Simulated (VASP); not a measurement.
# CoPd (R-3m) in VASP: a series of runs, part 2 of 2

VASP 6.6.1. The steps go on from the part before.

## Step 3: Single point, PBEsol+U, collinear spin, ferromagnetic start

INCAR reads:

```
ALGO = Normal
EDIFF = 1E-7
ENCUT = 520
GGA = PS
ISIF = 2
ISMEAR = -1
ISPIN = 2
LASPH = T
LCHARG = F
LDAU = T
LDAUJ = 0 0
LDAUL = 2 2
LDAUPRINT = 1
LDAUTYPE = 2
LDAUU = 1 1
LMAXMIX = 4
LORBIT = 11
LREAL = F
LWAVE = F
MAGMOM = 2 0
NBANDS = 20
NELM = 150
PREC = Accurate
SIGMA = 0.1
```

KPOINTS reads:

```
k-points
0
Gamma
  14 14 14
```

POSCAR reads:

```
CoPd
1.0
    1.3459330638      0.7770748167      4.2939193827
   -1.3459330638      0.7770748167      4.2939193827
    0.0000000000     -1.5541496334      4.2939193827
Co Pd
1 1
Direct
    0.0000000000      0.0000000000      0.0000000000
    0.5000000000      0.5000000000      0.5000000000
```

Potentials or basis: VASP PAW PBE potentials, release 64 (Co, Pd).

Command:

```console
cat potpaw_PBE.64/Co/POTCAR potpaw_PBE.64/Pd/POTCAR > POTCAR
mpirun -np 1 vasp_std > vasp.out
```

OUTCAR:

```text
EDIFF = 1E-7
   ENCUT = 520
   GGA = PS
   ISIF = 2
   ISMEAR = -1
   ISPIN = 2
   LASPH = T
   LORBIT = 11
   LREAL = F
   NELM = 150
   PREC = Accurate

 ion  position               nearest neighbor table
   1  0.000  0.000  0.000-   2 2.65   2 2.65   2 2.65   2 2.65   2 2.65   2 2.65
   2  0.500  0.500  0.500-   1 2.65   1 2.65   1 2.65   1 2.65   1 2.65   1 2.65

  LATTYP: Found a trigonal (rhomboedric) cell.
 ALAT       =     4.5665221721
 COS(alpha) =     0.8262576152

  Lattice vectors:

 A1 = (   1.3459330638,   0.7770748167,   4.2939193827)
 A2 = (  -1.3459330638,   0.7770748167,   4.2939193827)
 A3 = (   0.0000000000,  -1.5541496334,   4.2939193827)

Analysis of symmetry for initial positions (statically):
=====================================================================
 Subroutine PRICEL returns:
 Original cell was already a primitive cell.

 Routine SETGRP: Setting up the symmetry group for a
 trigonal (rhombohedral) supercell.

 Subroutine GETGRP returns: Found 12 space group operations
 (whereof 12 operations were pure point group operations)
 out of a pool of 12 trial point group operations.

The static configuration has the point symmetry D_3d.

Analysis of symmetry for dynamics (positions and initial velocities):
=====================================================================
 Subroutine PRICEL returns:
 Original cell was already a primitive cell.

 Routine SETGRP: Setting up the symmetry group for a
 trigonal (rhombohedral) supercell.

 Subroutine GETGRP returns: Found 12 space group operations
 (whereof 12 operations were pure point group operations)
 out of a pool of 12 trial point group operations.

The dynamic configuration has the point symmetry D_3d.

Analysis of structural, dynamic, and magnetic symmetry:
=====================================================================
 Subroutine PRICEL returns:
 Original cell was already a primitive cell.

 Routine SETGRP: Setting up the symmetry group for a
 trigonal (rhombohedral) supercell.

 Subroutine GETGRP returns: Found 12 space group operations
 (whereof 12 operations were pure point group operations)
 out of a pool of 12 trial point group operations.

The overall configuration has the point symmetry D_3d.

 Subroutine INISYM returns: Found 12 space group operations
 (whereof 12 operations are pure point group operations),
 and found     1 'primitive' translations

----------------------------------------------------------------------------------------

                                     Primitive cell

  volume of cell :      26.9458

  direct lattice vectors                    reciprocal lattice vectors
     1.345933064  0.777074817  4.293919383     0.371489499  0.214479562  0.077629155
    -1.345933064  0.777074817  4.293919383    -0.371489499  0.214479562  0.077629155
[... 156 lines left out ...]
  o =  0.9224  v =  0.0000 -0.0000  1.0000 -0.0000  0.0000  0.0000  0.0000  0.0000  0.0000  0.0000      0.0000  0.0000  0.0000  0.0000  0.0000  0.0000  0.0000  0.0000  0.0000  0.0000
  o =  0.9306  v =  0.4865 -0.0000  0.0000  0.8737 -0.0000  0.0000  0.0000  0.0000  0.0000  0.0000      0.0000  0.0000  0.0000  0.0000  0.0000  0.0000  0.0000  0.0000  0.0000  0.0000
  o =  0.9306  v =  0.0000  0.8737  0.0000  0.0000  0.4865  0.0000  0.0000  0.0000  0.0000  0.0000      0.0000  0.0000  0.0000  0.0000  0.0000  0.0000  0.0000  0.0000  0.0000  0.0000

atom =   2  type =  2  l = 2

 onsite density matrix

spin component  1

  0.8824  0.0000  0.0000  0.0071 -0.0000
  0.0000  0.9029  0.0000 -0.0000  0.0071
  0.0000  0.0000  0.8801  0.0000  0.0000
  0.0071 -0.0000  0.0000  0.9029  0.0000
 -0.0000  0.0071  0.0000  0.0000  0.8824

spin component  2

  0.8495  0.0000 -0.0000  0.0208 -0.0000
  0.0000  0.8419  0.0000  0.0000  0.0208
 -0.0000  0.0000  0.7807  0.0000  0.0000
  0.0208  0.0000  0.0000  0.8419  0.0000
 -0.0000  0.0208  0.0000  0.0000  0.8495

 occupancies and eigenvectors

  o =  0.7807  v =  0.0000  0.0000  0.0000  0.0000  0.0000  0.0000 -0.0000 -1.0000 -0.0000  0.0000      0.0000  0.0000  0.0000  0.0000  0.0000  0.0000  0.0000  0.0000  0.0000  0.0000
  o =  0.8245  v =  0.0000  0.0000  0.0000  0.0000  0.0000 -0.6398  0.0000 -0.0000  0.7686 -0.0000      0.0000  0.0000  0.0000  0.0000  0.0000  0.0000  0.0000  0.0000  0.0000  0.0000
  o =  0.8245  v =  0.0000  0.0000  0.0000  0.0000  0.0000  0.0000 -0.7686  0.0000  0.0000  0.6398      0.0000  0.0000  0.0000  0.0000  0.0000  0.0000  0.0000  0.0000  0.0000  0.0000
  o =  0.8669  v =  0.0000  0.0000  0.0000  0.0000  0.0000 -0.7686  0.0000  0.0000 -0.6398  0.0000      0.0000  0.0000  0.0000  0.0000  0.0000  0.0000  0.0000  0.0000  0.0000  0.0000
  o =  0.8669  v =  0.0000  0.0000  0.0000  0.0000  0.0000  0.0000  0.6398  0.0000  0.0000  0.7686      0.0000  0.0000  0.0000  0.0000  0.0000  0.0000  0.0000  0.0000  0.0000  0.0000
  o =  0.8801  v =  0.0000 -0.0000 -1.0000  0.0000  0.0000  0.0000  0.0000  0.0000  0.0000  0.0000      0.0000  0.0000  0.0000  0.0000  0.0000  0.0000  0.0000  0.0000  0.0000  0.0000
  o =  0.8802  v = -0.9542  0.0000  0.0000  0.2991 -0.0000  0.0000  0.0000  0.0000  0.0000  0.0000      0.0000  0.0000  0.0000  0.0000  0.0000  0.0000  0.0000  0.0000  0.0000  0.0000
  o =  0.8802  v =  0.0000 -0.2991  0.0000  0.0000  0.9542  0.0000  0.0000  0.0000  0.0000  0.0000      0.0000  0.0000  0.0000  0.0000  0.0000  0.0000  0.0000  0.0000  0.0000  0.0000
  o =  0.9052  v = -0.2991 -0.0000 -0.0000 -0.9542  0.0000  0.0000  0.0000  0.0000  0.0000  0.0000      0.0000  0.0000  0.0000  0.0000  0.0000  0.0000  0.0000  0.0000  0.0000  0.0000
  o =  0.9052  v =  0.0000 -0.9542 -0.0000  0.0000 -0.2991  0.0000  0.0000  0.0000  0.0000  0.0000      0.0000  0.0000  0.0000  0.0000  0.0000  0.0000  0.0000  0.0000  0.0000  0.0000

 number of electron      18.9999998 magnetization       2.2013707

 Free energy of the ion-electron system (eV)
  ---------------------------------------------------
  ext. energy  EPLUGINS =         0.00000000
  ---------------------------------------------------
  free energy    TOTEN  =       -12.05729853 eV

  energy without entropy =      -11.98127336  energy(sigma->0) =      -12.01928594

 E-fermi :   9.3654     XC(G=0): -13.1447

 val. band max:        9.3636688038   @ k =   0.3571   0.2857   0.1429
 cond. band min:       9.3654618461   @ k =  -0.2143   0.3571   0.0714
 fundamental gap:      0.0017930423
 Fermi energy:         9.3654185340

 spin component 1

 k-point     1 :       0.0000    0.0000    0.0000
  band No.  band energies     occupation
      1       1.3992      1.00000
      2       3.6565      1.00000
      3       5.7895      1.00000
      4       5.7895      1.00000
      5       6.1682      1.00000
      6       6.1682      1.00000
[... 1097 lines left out ...]
     19      32.0687      0.00000
     20      32.2450      0.00000

 [... further k-points ...]

------------------------ aborting loop because EDIFF is reached ----------------------------------------

  FORCE on cell =-STRESS in cart. coord.  units (eV):
  Direction    XX          YY          ZZ          XY          YZ          ZX
  --------------------------------------------------------------------------------------
  -------------------------------------------------------------------------------------
  Total       -1.9551926     -1.9551926     -1.6698766     -0.0000000      0.0000000     -0.0000000
  in kB     -116.2542138   -116.2542138    -99.2895476     -0.0000000      0.0000000     -0.0000000
  external PRESSURE =    -110.5993251 kB  Pullay stress =       0.0000000 kB

 VOLUME and BASIS-vectors are now :
 -----------------------------------------------------------------------------
  energy-cutoff  :      520.00
  volume of cell :       26.95
      direct lattice vectors                 reciprocal lattice vectors
     1.345933064  0.777074817  4.293919383     0.371489499  0.214479562  0.077629155
    -1.345933064  0.777074817  4.293919383    -0.371489499  0.214479562  0.077629155
     0.000000000 -1.554149633  4.293919383     0.000000000 -0.428959125  0.077629155

 POSITION                                       TOTAL-FORCE (eV/Angst)
 -----------------------------------------------------------------------------------
      0.00000      0.00000      0.00000        -0.000000      0.000000      0.000000
      0.00000      0.00000      6.44088         0.000000      0.000000     -0.000000
 -----------------------------------------------------------------------------------
    total drift:                                0.000000     -0.000000      0.000000

  FREE ENERGIE OF THE ION-ELECTRON SYSTEM (eV)
  ---------------------------------------------------
  free  energy   TOTEN  =       -12.0572985316 eV

  energy  without entropy=      -11.9812733566  energy(sigma->0) =      -12.01928594

 total charge

# of ion       s       p       d       tot
------------------------------------------
    1        0.416   0.379   7.170   7.965
    2        0.520   0.547   8.570   9.637
--------------------------------------------------
tot          0.936   0.926  15.740  17.602

 magnetization (x)

# of ion       s       p       d       tot
------------------------------------------
    1       -0.008  -0.027   2.051   2.016
    2       -0.012  -0.045   0.288   0.231
--------------------------------------------------
tot         -0.020  -0.072   2.339   2.248
```

OSZICAR:

```text
N       E                     dE             d eps       ncg     rms          rms(c)
DAV:   1     0.103910687730E+03    0.10391E+03   -0.83349E+03 23592   0.105E+03
DAV:   2    -0.970702383531E+01   -0.11362E+03   -0.10304E+03 23912   0.230E+02
DAV:   3    -0.139012792160E+02   -0.41943E+01   -0.40934E+01 26524   0.518E+01
DAV:   4    -0.139633003250E+02   -0.62021E-01   -0.61973E-01 27288   0.540E+00
DAV:   5    -0.139653667603E+02   -0.20664E-02   -0.20663E-02 28584   0.103E+00    0.169E+01
DAV:   6    -0.215280530624E+02   -0.75627E+01   -0.24471E+01 25988   0.102E+02    0.357E+01
DAV:   7    -0.120672601099E+02    0.94608E+01   -0.85364E+00 28656   0.674E+01    0.437E+00
DAV:   8    -0.120923129434E+02   -0.25053E-01   -0.41272E-01 26812   0.581E+00    0.279E+00
DAV:   9    -0.120573074849E+02    0.35005E-01   -0.47499E-02 33864   0.427E+00    0.664E-01
DAV:  10    -0.120574540057E+02   -0.14652E-03   -0.57648E-03 31516   0.736E-01    0.369E-01
DAV:  11    -0.120573337061E+02    0.12030E-03   -0.15207E-03 28676   0.822E-01    0.197E-01
DAV:  12    -0.120572720835E+02    0.61623E-04   -0.18963E-04 30572   0.128E-01    0.855E-02
DAV:  13    -0.120572934003E+02   -0.21317E-04   -0.48006E-05 33716   0.749E-02    0.409E-02
DAV:  14    -0.120572971395E+02   -0.37392E-05   -0.63560E-06 33608   0.199E-02    0.200E-02
DAV:  15    -0.120572981973E+02   -0.10577E-05   -0.39614E-06 29284   0.183E-02    0.493E-03
DAV:  16    -0.120572984444E+02   -0.24712E-06   -0.13747E-06 29272   0.933E-03    0.434E-03
DAV:  17    -0.120572985316E+02   -0.87167E-07   -0.33116E-07 14084   0.656E-03
   1 F= -.12057299E+02 E0= -.12019286E+02  d E =-.760252E-01  mag=     2.2013
```

Run time: 12 min. Hardware: 1 thread of Intel Xeon 6975P-C, shared host; peak memory 0.44 GiB.

Results:

- Free energy: -12.0573 eV
- Pressure: -11.1 GPa
- Net moment: 2.20 μB per cell
- Site moments: Co +2.02; Pd +0.23 μB
- Valence electrons inside the program's atomic spheres: Co 7.96; Pd 9.64

Levels at points of the mesh, in eV from the Fermi level:
Spin up:
| k point | band 7 | band 8 | band 9 | band 10 | band 11 | band 12 | band 13 | band 14 | band 15 | band 16 |
| --- | --- | --- | --- | --- | --- | --- | --- | --- | --- | --- |
| (0.00, 0.00, 0.00) | -3.14 | -2.14 | -2.14 | -1.06 | -1.06 | 0.39 | 6.25 | 17.29 | 19.29 | 20.47 |
| (0.50, 0.00, 0.00) | -2.63 | -2.27 | -1.59 | -0.32 | 1.85 | 3.01 | 7.49 | 9.28 | 12.76 | 15.16 |
| (0.50, 0.50, 0.00) | -1.36 | -1.10 | -0.82 | -0.30 | 0.08 | 2.68 | 5.74 | 9.39 | 12.71 | 13.33 |
| (0.50, 0.50, 0.50) | -2.87 | -2.87 | -2.37 | -2.37 | -1.66 | -1.66 | 13.09 | 15.27 | 17.94 | 21.13 |
Spin down:
```
           k point  band 6  band 7  band 8  band 9  band 10  band 11
(0.00, 0.00, 0.00)   -1.90   -1.47   -0.27   -0.27     0.41     0.82
(0.50, 0.00, 0.00)   -1.75   -1.01   -0.10    0.03     0.88     2.98
(0.50, 0.50, 0.00)   -0.12    0.05    0.58    0.74     0.77     1.01
(0.50, 0.50, 0.50)   -1.40   -1.40   -1.28   -0.63    -0.63     0.37
```

Eigenvalues of the final occupation matrices:
| site | spin | trace | eigenvalues |
| --- | --- | --- | --- |
| site 1 d | 1 | 4.62 | 0.92 0.92 0.92 0.93 0.93 |
| site 1 d | 2 | 2.57 | 0.43 0.43 0.56 0.56 0.59 |
| site 2 d | 1 | 4.45 | 0.88 0.88 0.88 0.91 0.91 |
| site 2 d | 2 | 4.16 | 0.78 0.82 0.82 0.87 0.87 |

Caveat: the cell stands under tension; the PAW data sets were made with another functional, which shifts forces and pressure a little; the U is typed as a test and isn't derived for this compound. The state reached can hang on the start; a lower one may exist.
